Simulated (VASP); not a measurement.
# Relaxed cell of ScAs: a test of cutoff and mesh, part 2 of 2

How far does the relaxed cell of ScAs depend on cutoff and k mesh? The starting structure is a measured crystal structure from the Crystallography Open Database. The first relaxation on each setting starts from this cell expanded by 3 % in volume.

VASP 6.6.1.

Results so far: reference 19.85 Å³ an atom; a cutoff of 220 eV 19.50 Å³ an atom; a 6×6×6 mesh 19.86 Å³ an atom.

## Step 5: Relaxation with a cutoff of 600 eV

Level of this step: PBEsol; plane waves and PAW (As, Sc_sv) (VASP).

Against step 2 the input has ENCUT = 600. This run starts from the cell of an earlier relaxation, which isn't shown; the restart sets up the plane waves anew.

File INCAR:

```
SYSTEM = ScAs
PREC = Accurate
ENCUT = 600
EDIFF = 1E-06
NELM = 100
ISMEAR = 0
SIGMA = 0.05
LREAL = .FALSE.
ALGO = Normal
GGA = PS
NBANDS = 14
LORBIT = 11
LWAVE = .FALSE.
LCHARG = .FALSE.
KPAR = 4
IBRION = 2
NSW = 50
ISIF = 3
EDIFFG = -0.006
```

File POSCAR:

```
ScAs
1.0
    0.0000000000      2.7084361782      2.7084361782
    2.7084361782      0.0000000000      2.7084361782
    2.7084361782      2.7084361782      0.0000000000
As Sc
1 1
Direct
    0.5000000000      0.5000000000      0.5000000000
    0.0000000000      0.0000000000      0.0000000000
```

File KPOINTS:

```
Automatic mesh
0
Gamma
10 10 10
0 0 0
```

The projector-augmented-wave data sets are As and Sc_sv (PBE family, release 64).

Command:

```
$ mpirun -np 4 vasp_std
```

Log:

```text
[... set-up lines as in an earlier step ...]
 entering main loop
       N       E                     dE             d eps       ncg     rms          rms(c)
DAV:   1     0.117697771278E+03    0.11770E+03   -0.77147E+03  1316   0.126E+03
DAV:   2    -0.105473395163E+02   -0.12825E+03   -0.12291E+03  1328   0.343E+02
DAV:   3    -0.162864243289E+02   -0.57391E+01   -0.55519E+01  2032   0.740E+01
DAV:   4    -0.164278964704E+02   -0.14147E+00   -0.14139E+00  1596   0.101E+01
[...]
DAV:  10    -0.145361116279E+02   -0.98042E-04   -0.45652E-04  2014   0.308E-01    0.101E-01
DAV:  11    -0.145360096122E+02    0.10202E-03   -0.18328E-04  1966   0.248E-01    0.884E-03
DAV:  12    -0.145360100354E+02   -0.42323E-06   -0.55062E-06  1964   0.298E-02
   1 F= -.14536010E+02 E0= -.14535489E+02  d E =-.145360E+02
[...]
N       E                     dE             d eps       ncg     rms          rms(c)
DAV:   1    -0.145363560369E+02   -0.34642E-03   -0.98271E-03  1504   0.146E+00    0.148E-01
DAV:   2    -0.145360228650E+02    0.33317E-03   -0.63740E-04  1670   0.471E-01    0.396E-02
DAV:   3    -0.145359812942E+02    0.41571E-04   -0.69186E-05  1570   0.642E-02    0.177E-02
DAV:   4    -0.145359741860E+02    0.71081E-05   -0.28123E-05  2086   0.517E-02    0.926E-03
DAV:   5    -0.145359745079E+02   -0.32191E-06   -0.32285E-07   730   0.710E-03
   2 F= -.14535975E+02 E0= -.14535461E+02  d E =0.355275E-04
 trial-energy change:    0.000036  1 .order    0.000014   -0.000048    0.000077
 step:   0.2142(harm=  0.3868)  dis= 0.00000  next Energy=   -14.536015 (dE=-0.497E-05)
[...]
N       E                     dE             d eps       ncg     rms          rms(c)
DAV:   1    -0.145362439736E+02   -0.26979E-03   -0.62411E-03  1528   0.117E+00    0.116E-01
DAV:   2    -0.145360391614E+02    0.20481E-03   -0.39599E-04  1686   0.373E-01    0.309E-02
DAV:   3    -0.145360138085E+02    0.25353E-04   -0.41569E-05  1508   0.492E-02    0.140E-02
DAV:   4    -0.145360088066E+02    0.50019E-05   -0.17691E-05  2104   0.414E-02    0.734E-03
DAV:   5    -0.145360083938E+02    0.41284E-06   -0.20501E-07   676   0.557E-03
   3 F= -.14536008E+02 E0= -.14535489E+02  d E =0.164165E-05
[...]
reached required accuracy - stopping structural energy minimisation
```

It took 19 s on 4 MPI ranks of AMD EPYC 7R13 (Zen 3), shared host; peak memory 0.75 GiB.

Parts of OUTCAR (step 5):

```text
  Total        0.0058529      0.0058529      0.0058529     -0.0000000     -0.0000000      0.0000000
  in kB        0.2360864      0.2360864      0.2360864     -0.0000000     -0.0000000      0.0000000
  external PRESSURE =       0.2360864 kB  Pullay stress =       0.0000000 kB

 POSITION                                       TOTAL-FORCE (eV/Angst)
 -----------------------------------------------------------------------------------
      2.70807      2.70807      2.70807         0.000000     -0.000000     -0.000000
      0.00000      0.00000      0.00000        -0.000000      0.000000      0.000000
 -----------------------------------------------------------------------------------
    total drift:                                0.000000     -0.000000     -0.000000

  FREE ENERGIE OF THE ION-ELECTRON SYSTEM (eV)
  ---------------------------------------------------
  free  energy   TOTEN  =       -14.5360083938 eV

  energy  without entropy=      -14.5349703812  energy(sigma->0) =      -14.53548939

[... 2 parts as in an earlier step ...]

[... 2 further parts left out ...]
[key lines of the parts left out:]
E-fermi :   5.0681
```

With a cutoff of 600 eV the cell ends at 19.860 Å³ an atom, +0.05 % from the reference.

## Step 6: Relaxation with a 16×16×16 mesh

Against step 2 the input has a 16×16×16 mesh. This run starts from the cell of an earlier relaxation, which isn't shown; the restart sets up the plane waves anew.

Edit INCAR of step 5 so:

```diff
@@ -2,3 +2,3 @@
 PREC = Accurate
-ENCUT = 600
+ENCUT = 450
 EDIFF = 1E-06
```

File POSCAR:

```
ScAs
1.0
    0.0000000000      2.7082971123      2.7082971123
    2.7082971123      0.0000000000      2.7082971123
    2.7082971123      2.7082971123      0.0000000000
As Sc
1 1
Direct
    0.5000000000      0.5000000000      0.5000000000
    0.0000000000      0.0000000000      0.0000000000
```

File KPOINTS:

```
Automatic mesh
0
Gamma
16 16 16
0 0 0
```

Command:

```
$ mpirun -np 4 vasp_std
```

Log:

```text
[... set-up lines as in an earlier step ...]
 entering main loop
       N       E                     dE             d eps       ncg     rms          rms(c)
DAV:   1     0.996786195288E+02    0.99679E+02   -0.64821E+03  4084   0.100E+03
DAV:   2    -0.112041647432E+02   -0.11088E+03   -0.10587E+03  4090   0.311E+02
DAV:   3    -0.163006850947E+02   -0.50965E+01   -0.48595E+01  6282   0.659E+01
DAV:   4    -0.164262725295E+02   -0.12559E+00   -0.12541E+00  4718   0.890E+00
[...]
DAV:  10    -0.145354656117E+02   -0.19506E-03   -0.64431E-04  6268   0.393E-01    0.137E-01
DAV:  11    -0.145352673850E+02    0.19823E-03   -0.30661E-04  6164   0.315E-01    0.206E-02
DAV:  12    -0.145352676570E+02   -0.27200E-06   -0.65569E-06  4118   0.210E-02
   1 F= -.14535268E+02 E0= -.14535006E+02  d E =-.145353E+02
[...]
N       E                     dE             d eps       ncg     rms          rms(c)
DAV:   1    -0.145356270945E+02   -0.35971E-03   -0.10142E-02  4590   0.147E+00    0.151E-01
DAV:   2    -0.145352789312E+02    0.34816E-03   -0.66813E-04  5150   0.480E-01    0.402E-02
DAV:   3    -0.145352361084E+02    0.42823E-04   -0.70569E-05  4768   0.638E-02    0.182E-02
DAV:   4    -0.145352283254E+02    0.77831E-05   -0.30689E-05  6502   0.535E-02    0.939E-03
DAV:   5    -0.145352285931E+02   -0.26771E-06   -0.33663E-07  2300   0.704E-03
   2 F= -.14535229E+02 E0= -.14534969E+02  d E =0.390639E-04
 trial-energy change:    0.000039  1 .order    0.000016   -0.000050    0.000082
 step:   0.2060(harm=  0.3797)  dis= 0.00000  next Energy=   -14.535273 (dE=-0.494E-05)
[...]
N       E                     dE             d eps       ncg     rms          rms(c)
DAV:   1    -0.145355134002E+02   -0.28507E-03   -0.65632E-03  4674   0.119E+00    0.119E-01
DAV:   2    -0.145352976876E+02    0.21571E-03   -0.41686E-04  5146   0.380E-01    0.316E-02
DAV:   3    -0.145352711070E+02    0.26581E-04   -0.43480E-05  4696   0.495E-02    0.145E-02
DAV:   4    -0.145352658461E+02    0.52609E-05   -0.19289E-05  6496   0.427E-02    0.755E-03
DAV:   5    -0.145352654642E+02    0.38190E-06   -0.21801E-07  2120   0.565E-03
   3 F= -.14535265E+02 E0= -.14535004E+02  d E =0.219278E-05
[...]
reached required accuracy - stopping structural energy minimisation
```

It took 28 s on 4 MPI ranks; peak memory 0.75 GiB; 1.8 min of CPU time.

OUTCAR, selected parts (step 6):

```text
  Total        0.0066954      0.0066954      0.0066954     -0.0000000     -0.0000000     -0.0000000
  in kB        0.2701073      0.2701073      0.2701073     -0.0000000     -0.0000000     -0.0000000
  external PRESSURE =       0.2701073 kB  Pullay stress =       0.0000000 kB

 POSITION                                       TOTAL-FORCE (eV/Angst)
 -----------------------------------------------------------------------------------
      2.70794      2.70794      2.70794        -0.000000      0.000000      0.000000
      0.00000     -0.00000      0.00000         0.000000     -0.000000     -0.000000
 -----------------------------------------------------------------------------------
    total drift:                                0.000000      0.000000      0.000000

  FREE ENERGIE OF THE ION-ELECTRON SYSTEM (eV)
  ---------------------------------------------------
  free  energy   TOTEN  =       -14.5352654642 eV

  energy  without entropy=      -14.5347433520  energy(sigma->0) =      -14.53500441

[... 1 part as in an earlier step ...]

[... 3 further parts left out ...]
[key lines of the parts left out:]
E-fermi :   5.0082
```

With a 16×16×16 mesh the cell ends at 19.857 Å³ an atom, +0.03 % from the reference.

## Step 7: All runs side by side

```
               run  volume (Å³/atom)  change (%)  pressure left (GPa)  core minutes
         reference            19.851           -                 0.02          1.95
a cutoff of 220 eV            19.505       -1.74                -0.01          0.84
      a 6×6×6 mesh            19.864        0.07                -0.03          0.76
a cutoff of 600 eV             19.86        0.05                 0.02          2.92
   a 16×16×16 mesh            19.857        0.03                 0.03          4.53
```

Core minutes are wall time times ranks, summed over the relaxations behind a row (those for a bulk modulus apart), on shared hosts.

## Step 8: Summary of results

- volume of the reference: 19.85 Å³/atom
- volume against the reference, a cutoff of 220 eV: -1.74 %
- volume against the reference, a 6×6×6 mesh: +0.07 %
- volume against the reference, a cutoff of 600 eV: +0.05 %
- volume against the reference, a 16×16×16 mesh: +0.03 %

What this shows: The volume moves most with a cutoff of 220 eV: -1.74 % against the reference (450 eV, 10×10×10 mesh). On finer settings it changes by +0.05 % with a cutoff of 600 eV and +0.03 % with a 16×16×16 mesh. The relaxations stop with up to 0.03 GPa left, which at a bulk modulus of 50 GPa, to name a scale, is 0.06 % of the volume. That understates it: a restart alone still moved the volume by up to 0.8 %. A cell that shrinks at the lower cutoff is the usual mark of Pulay stress, the error that a plane-wave basis makes when it is kept while the volume changes. Further runs on this material are not shown.

[Lines on the potential files, build, host, timing and source positions are cut from VASP's logs without a mark.]

[Logs are printed without paths, hosts, clocks, repeated set-up lines and the standing remarks that a program may print on its own settings, such as how far it seeks lower states.]

[Hosts, paths, dates, database ids (printed as entryN), source tags and the programs' standing remarks are cut or masked in the printed files.]
